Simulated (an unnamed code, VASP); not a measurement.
# NbC (Niobocarbide) in two plane-wave programs

Aim: how closely do two programs agree when they are given the same cell, functional and k mesh?

Calculated with the unnamed code; plane waves, with VASP 6.6.1 beside it; relaxation of cell and atoms at LDA.

## Step 1: Set-up

Symmetry: Fm-3m, No. 225, cubic system. Conventional cell: a = 4.469 Å, b = 4.469 Å, c = 4.469 Å, α = 90.00°, β = 90.00°, γ = 90.00°. Nb has 6 C at 2.23 Å nearest. Nearest to C lie 6 Nb at 2.23 Å. Farther neighbours are not listed.

Structure file:

```cif
data_structure
_symmetry_space_group_name_H-M 'P 1'
_symmetry_Int_Tables_number 1
_cell_length_a 3.1601
_cell_length_b 3.1601
_cell_length_c 3.1601
_cell_angle_alpha 60.000
_cell_angle_beta 60.000
_cell_angle_gamma 60.000
_cell_volume 22.32
loop_
_atom_site_label
_atom_site_type_symbol
_atom_site_fract_x
_atom_site_fract_y
_atom_site_fract_z
_atom_site_occupancy
Nb1 Nb 0.00000 0.00000 0.00000 1
C2 C 0.50000 0.50000 0.50000 1
```

## Step 2: VASP: relaxation of cell and atoms, LDA

The relaxed volume is the usual yardstick between codes: its relative difference is about their pressure difference at one cell divided by the bulk modulus.

Lines of VASP's logs that name or quote its potential files are left out.

Input file INCAR:

```
SYSTEM = NbC
PREC = Accurate
ENCUT = 520
EDIFF = 1E-06
NELM = 120
ISMEAR = 0
SIGMA = 0.05
LREAL = .FALSE.
ALGO = Normal
GGA = CA
NBANDS = 13
LORBIT = 11
LWAVE = .FALSE.
LCHARG = .FALSE.
KPAR = 4
IBRION = 2
NSW = 40
ISIF = 3
EDIFFG = -0.02
POTIM = 0.4
```

Input file POSCAR:

```
NbC
1.0
    0.0000000000      2.2345500000      2.2345500000
    2.2345500000      0.0000000000      2.2345500000
    2.2345500000      2.2345500000      0.0000000000
Nb C
1 1
Direct
    0.0000000000      0.0000000000      0.0000000000
    0.5000000000      0.5000000000      0.5000000000
```

Input file KPOINTS:

```
Automatic mesh
0
Gamma
7 7 7
0 0 0
```

Potentials, in the order of the species: Nb_pv and C (LDA family, release 64).

Run with:

```console
$ mpirun -np 4 vasp_std
```

Numbers of over 12 decimals in the logs are rounded to 6 here.

The program printed:

```text
[banner, memory and clock lines left out]
running    4 mpi-ranks, on    1 nodes
 distrk:  each k-point on    1 cores,    4 groups
 distr:  one band on    1 cores,    1 groups

 POSCAR found type information on POSCAR NbC
 POSCAR found :  2 types and       2 ions
 LDA part: xc-table for (Slater(with rela. corr.)+CA(PZ))
 , standard interpolation
 POSCAR, INCAR and KPOINTS ok, starting setup
 FFT: planning ... GRIDC
 FFT: planning ... GRID_SOFT
 FFT: planning ... GRID
 WAVECAR not read
 entering main loop
       N       E                     dE             d eps       ncg     rms          rms(c)
DAV:   1     0.955336375151E+02    0.95534E+02   -0.74027E+03   528   0.117E+03
DAV:   2    -0.199043009618E+02   -0.11544E+03   -0.10822E+03   530   0.362E+02
DAV:   3    -0.259438563755E+02   -0.60396E+01   -0.57997E+01   670   0.694E+01
DAV:   4    -0.261505215827E+02   -0.20667E+00   -0.20644E+00   555   0.126E+01
DAV:   5    -0.261553032862E+02   -0.47817E-02   -0.47813E-02   679   0.186E+00    0.319E+01
DAV:   6    -0.225291104650E+02    0.36262E+01   -0.11338E+01   806   0.381E+01    0.965E+00
DAV:   7    -0.223879237328E+02    0.14119E+00   -0.60722E-01   713   0.793E+00    0.812E+00
DAV:   8    -0.223486239518E+02    0.39300E-01   -0.12798E-01   758   0.362E+00    0.244E+00
DAV:   9    -0.223429859283E+02    0.56380E-02   -0.88754E-03   576   0.816E-01    0.319E-01
DAV:  10    -0.223427341673E+02    0.25176E-03   -0.96411E-04   777   0.352E-01    0.917E-02
DAV:  11    -0.223427267450E+02    0.74222E-05   -0.34388E-05   689   0.597E-02    0.135E-02
DAV:  12    -0.223427265621E+02    0.18292E-06   -0.58217E-07   390   0.811E-03
   1 F= -.22342727E+02 E0= -.22341599E+02  d E =-.223427E+02
 curvature:   0.00 expect dE= 0.000E+00 dE for cont linesearch  0.000E+00
 trial: gam= 0.00000 g(F)=  0.144E-60 g(S)=  0.143E-01 ort = 0.000E+00 (trialstep = 0.100E+01)
 search vector abs. value=  0.143E-01
 bond charge predicted
       N       E                     dE             d eps       ncg     rms          rms(c)
DAV:   1    -0.223971733614E+02   -0.54447E-01   -0.14414E+00   530   0.154E+01    0.388E+00
DAV:   2    -0.223489501192E+02    0.48223E-01   -0.72353E-02   782   0.428E+00    0.105E+00
DAV:   3    -0.223392153923E+02    0.97347E-02   -0.15585E-02   628   0.118E+00    0.255E-01
DAV:   4    -0.223379928615E+02    0.12225E-02   -0.34578E-03   805   0.826E-01    0.277E-01
DAV:   5    -0.223380284180E+02   -0.35557E-04   -0.18350E-04   555   0.137E-01    0.624E-02
DAV:   6    -0.223380051636E+02    0.23254E-04   -0.55858E-05   625   0.682E-02    0.505E-03
DAV:   7    -0.223380050453E+02    0.11821E-06   -0.38240E-06   560   0.183E-02
   2 F= -.22338005E+02 E0= -.22336873E+02  d E =0.472152E-02
 trial-energy change:    0.004722  1 .order    0.004907   -0.014291    0.024104
 step:   0.3790(harm=  0.3722)  dis= 0.00000  next Energy=   -22.345445 (dE=-0.272E-02)
 bond charge predicted
       N       E                     dE             d eps       ncg     rms          rms(c)
DAV:   1    -0.223686381096E+02   -0.30633E-01   -0.56802E-01   525   0.989E+00    0.241E+00
DAV:   2    -0.223496985699E+02    0.18940E-01   -0.30010E-02   782   0.275E+00    0.633E-01
DAV:   3    -0.223460195315E+02    0.36790E-02   -0.61321E-03   600   0.665E-01    0.217E-01
DAV:   4    -0.223454569050E+02    0.56263E-03   -0.18017E-03   800   0.596E-01    0.173E-01
DAV:   5    -0.223454820528E+02   -0.25148E-04   -0.71088E-05   576   0.800E-02    0.256E-02
DAV:   6    -0.223454655897E+02    0.16463E-04   -0.43650E-05   620   0.590E-02    0.364E-03
DAV:   7    -0.223454656748E+02   -0.85120E-07   -0.33232E-06   525   0.159E-02
   3 F= -.22345466E+02 E0= -.22344337E+02  d E =-.273911E-02
 curvature:  -0.19 expect dE=-0.863E-07 dE for cont linesearch -0.863E-07
 trial: gam=-0.00566 g(F)=  0.539E-65 g(S)=  0.464E-06 ort = 0.814E-04 (trialstep = 0.876E+00)
 search vector abs. value=  0.115E-09
 reached required accuracy - stopping structural energy minimisation
```

Hardware: 4 MPI ranks of Intel Xeon Platinum 8488C (Sapphire Rapids), shared host.

From OUTCAR (step 2):

```text
ion  position               nearest neighbor table
   1  0.000  0.000  0.000-   2 2.23   2 2.23   2 2.23   2 2.23   2 2.23   2 2.23
   2  0.500  0.500  0.500-   1 2.23   1 2.23   1 2.23   1 2.23   1 2.23   1 2.23

  LATTYP: Found a face centered cubic cell.
 ALAT       =     4.4691000000

 Subroutine GETGRP returns: Found 48 space group operations
 (whereof 48 operations were pure point group operations)

The static configuration has the point symmetry O_h .

 Found     20 irreducible k-points:

   k-points           NKPTS =     20   k-points in BZ     NKDIM =     20   number of bands    NBANDS=     13

   dimension x,y,z NGX =    24 NGY =   24 NGZ =   24
   dimension x,y,z NGXF=    48 NGYF=   48 NGZF=   48

   ENCUT  =  520.0 eV  38.22 Ry    6.18 a.u.   5.88  5.88  5.88*2*pi/ulx,y,z

   NELECT =      15.0000    total number of electrons

 k-points in reciprocal lattice and weights: Automatic mesh
   0.00000000  0.00000000  0.00000000       0.003
   0.14285714  0.00000000  0.00000000       0.023
   0.28571429  0.00000000  0.00000000       0.023
   0.42857143  0.00000000  0.00000000       0.023
   0.14285714  0.14285714  0.00000000       0.017
   0.28571429  0.14285714  0.00000000       0.070
   0.42857143  0.14285714  0.00000000       0.070
  -0.42857143  0.14285714  0.00000000       0.070
  -0.28571429  0.14285714  0.00000000       0.070
[...]
-0.42857143  0.42857143  0.14285714       0.070
  -0.28571429  0.42857143  0.14285714       0.070

 average (electrostatic) potential at core
       1 -33.6427       2 -51.4962

 E-fermi :   7.7295

 k-point     1 :       0.0000    0.0000    0.0000
  band No.  band energies     occupation
    ...
      6       6.1811      2.00000
      7       6.1811      2.00000
      8       7.5406      2.00000
      9       7.5406      2.00000
     10       7.5406      2.00000
     11       7.8913      0.00000
     12       7.8913      0.00000
     13      15.4647      0.00000

 k-point     2 :       0.1429    0.0000    0.0000
  band No.  band energies     occupation
    ...
      5       4.6271      2.00000
      6       5.0560      2.00000
      7       5.0560      2.00000
      8       6.9021      2.00000
      9       6.9021      2.00000
     10       8.2280      0.00000
     11      10.6661      0.00000
     12      10.6661      0.00000
     13      16.2546      0.00000

 k-point     3 :       0.2857    0.0000    0.0000
  band No.  band energies     occupation
    ...
      3     -23.7918      2.00000
      4      -3.9501      2.00000
      5       2.3461      2.00000
      6       3.3675      2.00000
      7       3.3675      2.00000
      8       8.1337      0.00000
      9       8.1337      0.00000
     10       9.1388      0.00000
     11      13.7850      0.00000
     12      13.7850      0.00000
    ...

  Total       -0.0028296     -0.0028296     -0.0028296     -0.0000000      0.0000000     -0.0000000
  in kB       -0.2053921     -0.2053921     -0.2053921     -0.0000000      0.0000000     -0.0000000
  external PRESSURE =      -0.2053921 kB  Pullay stress =       0.0000000 kB

  energy-cutoff  :      520.00
  volume of cell :       22.07
      direct lattice vectors                 reciprocal lattice vectors
     0.000000000  2.226429949  2.226429949    -0.224574773  0.224574773  0.224574773
     2.226429949  0.000000000  2.226429949     0.224574773 -0.224574773  0.224574773
     2.226429949  2.226429949 -0.000000000     0.224574773  0.224574773 -0.224574773

 POSITION                                       TOTAL-FORCE (eV/Angst)
 -----------------------------------------------------------------------------------
      0.00000      0.00000      0.00000        -0.000000      0.000000     -0.000000
      2.22643      2.22643      2.22643         0.000000      0.000000      0.000000
 -----------------------------------------------------------------------------------
    total drift:                                0.000000     -0.000000     -0.000000

  FREE ENERGIE OF THE ION-ELECTRON SYSTEM (eV)
  ---------------------------------------------------
  free  energy   TOTEN  =       -22.3454656748 eV

  energy  without entropy=      -22.3432075092  energy(sigma->0) =      -22.34433659

 reached required accuracy - stopping structural energy minimisation

 total charge
# of ion       s       p       d       tot
------------------------------------------
    1        0.371   6.534   3.164  10.069
    2        0.870   1.550   0.000   2.420
--------------------------------------------------
tot          1.240   8.084   3.164  12.489

[... 3 further parts left out ...]
```

CONTCAR:

```
NbC
   1.00000000000000
     0.0000000000000000    2.2264299492051900    2.2264299492051900
     2.2264299492051900    0.0000000000000000    2.2264299492051900
     2.2264299492051900    2.2264299492051900   -0.0000000000000000
  Nb              C
     1     1
Direct
     0.0000000000000000    0.0000000000000000    0.0000000000000000
     0.5000000000000000    0.5000000000000000    0.5000000000000000
```

## Step 3: unnamed code: relaxation of cell and atoms, LDA

The unnamed code runs on its default PAW (the set named soft_2) files.

The same cell, functional (in two slightly different forms), mesh and smearing now go to the unnamed code, which takes its cutoff from its data sets.

Input file input.yaml:

```yaml
crystal:
  lattice:
    - [0.0, 2.23455, 2.23455]
    - [2.23455, 0.0, 2.23455]
    - [2.23455, 2.23455, 0.0]
  atoms:
    - { symbol: Nb, position: [0.0, 0.0, 0.0] }
    - { symbol: C, position: [0.5, 0.5, 0.5] }
hamiltonian:
  xc: lda
  pseudopotentials: { kind: paw }
kpoints:
  mp_grid: { grid: [7, 7, 7] }
scf:
  occupations: { method: gaussian, width: 0.05 }
relax:
  f_tol: 0.01
  max_steps: 60
  cell: { stress_tol: 0.05 }
output:
  forces: true
  stress: true
  write_density: true
  write_potential: true
  elf: true
  volumetric_format: npy
```

Run with:

```console
$ dft run input.yaml --threads 4 --pin off --max-ram 9216MiB --backend cpu --events-out ev --progress --plain --runs-dir out
```

The program printed:

```text
Engine: dft, x86_64-unknown-linux-gnu
Pseudopotentials: kind: paw
Pseudopotential: Nb, paw, valence charge 13, recommended cutoff 420 eV (normal), Nb.paw
Pseudopotential: C, paw, valence charge 4, recommended cutoff 420 eV (normal), C.paw
Functional definition: SPW92
  exchange = slater_x
  correlation = pw_c
Crystal: 2 atoms, lattice volume = 22.315 Å³
Basis set: ecut = 420 eV, 411 PW (Γ)
Bands: 13, of which v1, the nominal top of the filled ones, is band 9 counted from 1 (8 counted from 0)
Symmetry: 48 space group operations
Space group: Fm-3m (ITA 225), of the structure as read, at distance tolerance 2.8e-5 Å
k-points: 20 of 343
Non-local potential: Nb, projectors of the file, l = 0: 3, l = 1: 2, l = 2: 2, l = 3: 1
Non-local potential: C, projectors of the file, l = 0: 2, l = 1: 2, l = 2: 1
PAW form: soft (Blöchl's): semilocal exchange-correlation on the pseudo side does not see the compensation charge
PAW frozen core: Nb, regenerated for the run's functional, and the local potential with it (the file was generated under x = pbe(κ = 0.804, μ = 0.219515), c = pbe(β = 0.066725))
PAW frozen core: C, regenerated for the run's functional, and the local potential with it (the file was generated under x = pbe(κ = 0.804, μ = 0.219515), c = pbe(β = 0.066725))
PAW one-centre angular grid: Nb, 590 points (default); XC on 64 Gauss nodes
PAW one-centre angular grid: C, 110 points (default); XC on 64 Gauss nodes
Initial density: superposition of atomic densities (neutral atoms: chi_scale 0, normalization atom), corrected by the library's trained network
Initial wavefunctions: pseudopotential atomic-orbital guess
Functional: x = slater, c = lda
SCF iter   1: F=—  HF=-4686.819316 eV  |F-HF|=—  |Δ(HF+E_count)|=         —  Δρ=6.43e-3  dr2=2.93e-3  ethr=1.77e-3  ⟨swp⟩=5.2  Hψ=1375  notcnv=0
preconditioner: auto → none  [insulator: Δε(μ)=0.096 eV  Ē_g=9.322 eV  σ=0.050 eV  W_gap=0.59  n_scr=8 (ndim 8)  ℏωp=23.6 eV  f_vac=0.000  D(μ)=1.61/eV (n_scr^D=14)  ε∞_Penn≈7.4]
SCF iter   2: F=—  HF=-4686.818503 eV  |F-HF|=—  |Δ(HF+E_count)|=   8.13e-4  Δρ=3.05e-3  dr2=5.79e-4  ethr=1.72e-5  ⟨swp⟩=1.2  Hψ=442  notcnv=0
SCF iter   3: F=—  HF=-4686.818383 eV  |F-HF|=—  |Δ(HF+E_count)|=   1.20e-4  Δρ=1.32e-4  dr2=2.73e-6  ethr=3.40e-6  ⟨swp⟩=1.9  Hψ=370  notcnv=0
SCF iter   4: F=—  HF=-4686.818385 eV  |F-HF|=—  |Δ(HF+E_count)|=   1.59e-6  Δρ=3.06e-5  dr2=1.14e-7  ethr=1.61e-8  ⟨swp⟩=2.2  Hψ=404  notcnv=0
iter 5 did not close the SCF: its close was put off for the readings that it lacked (scf_convergence_deferred on its scf_iter line)
SCF iter   5: F=-4686.818385 eV  HF=-4686.818385 eV  |F-HF|=7.12e-9  |Δ(HF+E_count)|=   2.73e-8  Δρ=8.59e-6  dr2=1.02e-8  ethr=6.71e-10  ⟨swp⟩=2.0  Hψ=427  notcnv=0
SCF iter   6: F=-4686.818385 eV  HF=-4686.818385 eV  |F-HF|=2.55e-10  |Δ(HF+E_count)|=   4.29e-9  Δρ=1.55e-6  dr2=3.75e-10  ethr=6.03e-11  ⟨swp⟩=4.8  Hψ=1254  notcnv=0
SCF 1 converged in 6 iterations: F = -4686.818385 eV  dr2 = 3.75e-10
  greatest PAW one-centre occupation: 0.997 electrons in one spin orbital (limit 2), on the Nb atom at site 0 (counted from 0), in its partial waves of l = 0
relax step   1: F+E_penalty+E_count = -4686.81838456 eV  Δ(F+E_penalty+E_count) = +0.000e0 eV  max|allowed force component| = 3.155e-30 eV/Å  Δτ_max = 0.0000 Å  P = -8.926 GPa  Ω = 22.315 Å³  (6 SCF iters, dr2 threshold 1.00e-7 eV, accepted)
[...]
relax step   2: F+E_penalty+E_count = -4686.83227254 eV  Δ(F+E_penalty+E_count) = -1.389e-2 eV  max|allowed force component| = 2.071e-30 eV/Å  Δτ_max = 0.0000 Å  P = +5.380 GPa  Ω = 21.362 Å³  energy of the carried Pulay correction = +1.740e-3 eV  (6 SCF iters, dr2 threshold 2.00e-7 eV, accepted)
[...]
relax step   3: F+E_penalty+E_count = -4686.83714626 eV  Δ(F+E_penalty+E_count) = -4.874e-3 eV  max|allowed force component| = 1.413e-30 eV/Å  Δτ_max = 0.0000 Å  P = -0.232 GPa  Ω = 21.711 Å³  energy of the carried Pulay correction = +1.095e-3 eV  (6 SCF iters, dr2 threshold 2.00e-7 eV, accepted)
[...]
relax step   4: F+E_penalty+E_count = -4686.83718405 eV  Δ(F+E_penalty+E_count) = -3.779e-5 eV  max|allowed force component| = 8.152e-30 eV/Å  Δτ_max = 0.0000 Å  P = -0.006 GPa  Ω = 21.696 Å³  energy of the carried Pulay correction = +1.121e-3 eV  (6 SCF iters, dr2 threshold 1.35e-7 eV, accepted)
[...]
relax step   5: F+E_penalty+E_count = -4686.83625563 eV  Δ(F+E_penalty+E_count) = +9.284e-4 eV  max|allowed force component| = 8.152e-30 eV/Å  Δτ_max = 0.0000 Å  P = -0.072 GPa  Ω = 21.696 Å³  stress off target by 7.15e-2 GPa  SCF on the basis re-selected at this cell (its energy is not comparable with the rows above)  (8 SCF iters)
[...]
relax step   6: F+E_penalty+E_count = -4686.83626496 eV  Δ(F+E_penalty+E_count) = -9.333e-6 eV  max|allowed force component| = 1.157e-29 eV/Å  Δτ_max = 0.0000 Å  P = -0.000 GPa  Ω = 21.691 Å³  energy of the carried Pulay correction = +8.300e-6 eV  (7 SCF iters, accepted)
[...]
relax step   7: F+E_penalty+E_count = -4686.83626496 eV  Δ(F+E_penalty+E_count) = +2.728e-12 eV  max|allowed force component| = 1.643e-29 eV/Å  Δτ_max = 0.0000 Å  P = -0.000 GPa  Ω = 21.691 Å³  stress off target by 3.45e-4 GPa  SCF on the basis re-selected at this cell (its energy is not comparable with the rows above)  (7 SCF iters)
basis re-selected at this cell: Δ(F+E_penalty+E_count) = +2.728e-12 eV, ΔP = -0.000 GPa vs the last step (what re-selecting the basis moved, of the pressure what is left beyond the Pulay correction that the steps carried, after the strain that the cell walked since its last selection, with what the two solves' SCF thresholds leave and, on support functions, any second-order correction that the steps lacked; it is no  [...]
SCF converged after 7 iterations
Free energy (F): -4686.836265 eV
Harris-Foulkes:  -4686.836265 eV  (|F-HF|=2.73e-12)
Internal energy: -4686.834221 eV  (E = F + TS)
E sigma→0 (E₀):  -4686.835243 eV
Entropy (-TS):   -0.002044 eV (-1.022 meV/atom)
Fermi energy:    19.223533 eV
--- Per-component energies (eV) ---
  E_band       = -26.761341
  E_kinetic    = 487.317144
  E_local      = -688.735165  (includes V_loc(G=0)·N_el)
  E_nonlocal   = 149.480001
  E_hartree    = 208.517638
  E_xc         = -224.446254
  E_vxc        = -274.959476  (∫ρ·V_xc dr)
  E_paw        = -3055.698260  (= ΣΔE_a)
  E_vpaw       = -116.899147  (= ΣTr[D̂ρ^β])
  E_aug_tail   = 0.000023  (compensation charges beyond the density's cutoff)
  E_ewald      = -1563.757875
  E_core_change = 0.488527  (= ΣΔE_core)
  E_smearing   = -0.002044  (= −TS)
  E_closure    = 0.000000  (closes the sum)
  Σ components = -4686.836265   (vs F -4686.836265, Δ=0.00e0)
--- Forces (eV/Å), atoms counted from 1 ---
  atom   1  Nb    -0.00000000     0.00000000    -0.00000000
  atom   2  C      0.00000000    -0.00000000    -0.00000000
  max |Σ_I F_I| component: 2.18e-29 eV/Å
--- Stress (GPa, compression-positive) ---
       -0.000345       0.000000      -0.000000
        0.000000      -0.000345       0.000000
       -0.000000       0.000000      -0.000345
  P = ⅓ Tr σ = -0.0003 GPa (-0.003 kbar)
--- Band table (eV; the first three rows and the last of 20) ---
  k-point 0: bands = [... 5 lower, 17.7199, 17.7199, 17.7199, 18.8981, 18.8981, 18.8981, 19.4788, 19.4788]
  k-point 1: bands = [... 5 lower, 16.0959, 16.5224, 16.5224, 18.4379, 18.4379, 19.6575, 22.1797, 22.1797]
  k-point 2: bands = [... 5 lower, 13.8089, 14.8380, 14.8380, 19.6953, 19.6953, 20.5984, 25.3804, 25.3804]
  k-point 19: bands = [... 5 lower, 13.8475, 14.7487, 14.9550, 19.9939, 21.0926, 22.5761, 24.8956, 25.1504]
--- Relaxed structure (5 steps of the walk, 5 accepted, 2 SCFs on fresh bases) ---
  F+E_penalty+E_count = -4686.83626496 eV   max|allowed force component| = 1.643e-29 eV/Å   (the final SCF, on the basis selected at the relaxed cell)
  cell:  # Å, volume = 21.6914 Å³
    - [0, 2.213533, 2.213533]
    - [2.213533, 0, 2.213533]
    - [2.213533, 2.213533, 0]
  atoms:
    - { symbol: Nb, position: [0, 0, 0] }
    - { symbol: C, position: [0.500000, 0.500000, 0.500000] }
```

It took 2.6 s on 4 threads of AMD EPYC 7B13 (Zen 3), shared host; peak memory 0.36 GiB.

## Step 4: Side by side

Known differences besides the PAW data sets themselves: the two LDA forms differ slightly; both relaxations stop at a tolerance, which leaves soft axes loose, and VASP keeps its plane-wave basis; the data sets hold 17 valence electrons in the unnamed code (default PAW (the set named soft_2) files) and 15 in VASP; the cutoff is 420 eV in the unnamed code and 520 eV in VASP; the unnamed code makes its cores anew for this functional, VASP keeps those of its LDA data sets; the unnamed code adds a Pulay correction to the stress that steers its cell, VASP none. Total energies have different zeros and are not compared.

The two programs side by side:

| quantity | unnamed code | VASP | difference |
| --- | --- | --- | --- |
| volume (Å³) | 21.69 | 22.07 | -1.73 % |
| edge a after relaxation, in the typed setting (Å) | 3.130 | 3.149 | -0.58 % |

The walks stopped with 0.00 GPa left in the unnamed code and -0.02 GPa in VASP; each walk ends within a tolerance, so the volume difference is uncertain by about these residues over the bulk modulus, most in soft cells.

A further unnamed-code single point at VASP's end cell gives -5.62 GPa where VASP has -0.02 GPa.

## Step 5: Results

| Item | Value |
| --- | --- |
| difference in volume (relaxation of cell and atoms, LDA) | -1.7 % |

**Reading.** The difference in volume is -1.7 % (relaxation of cell and atoms, LDA), beyond the 1.2 % picked in this series as the mark of a large difference, as far as the stopping tolerances let one tell. A pressure difference of -5.59 GPa at VASP's end cell goes with -1.7 % of volume. How closely two codes agree says nothing of how well the functional describes the real material.

[Lines on the potential files, build, host, timing and source positions are cut from VASP's logs without a mark.]

[Logs are printed without paths, hosts, clocks, repeated set-up lines and the standing remarks that a program may print on its own settings, such as how far it seeks lower states.]

[Hosts, paths, dates, database ids (printed as entryN), source tags and the programs' standing remarks are cut or masked in the printed files.]
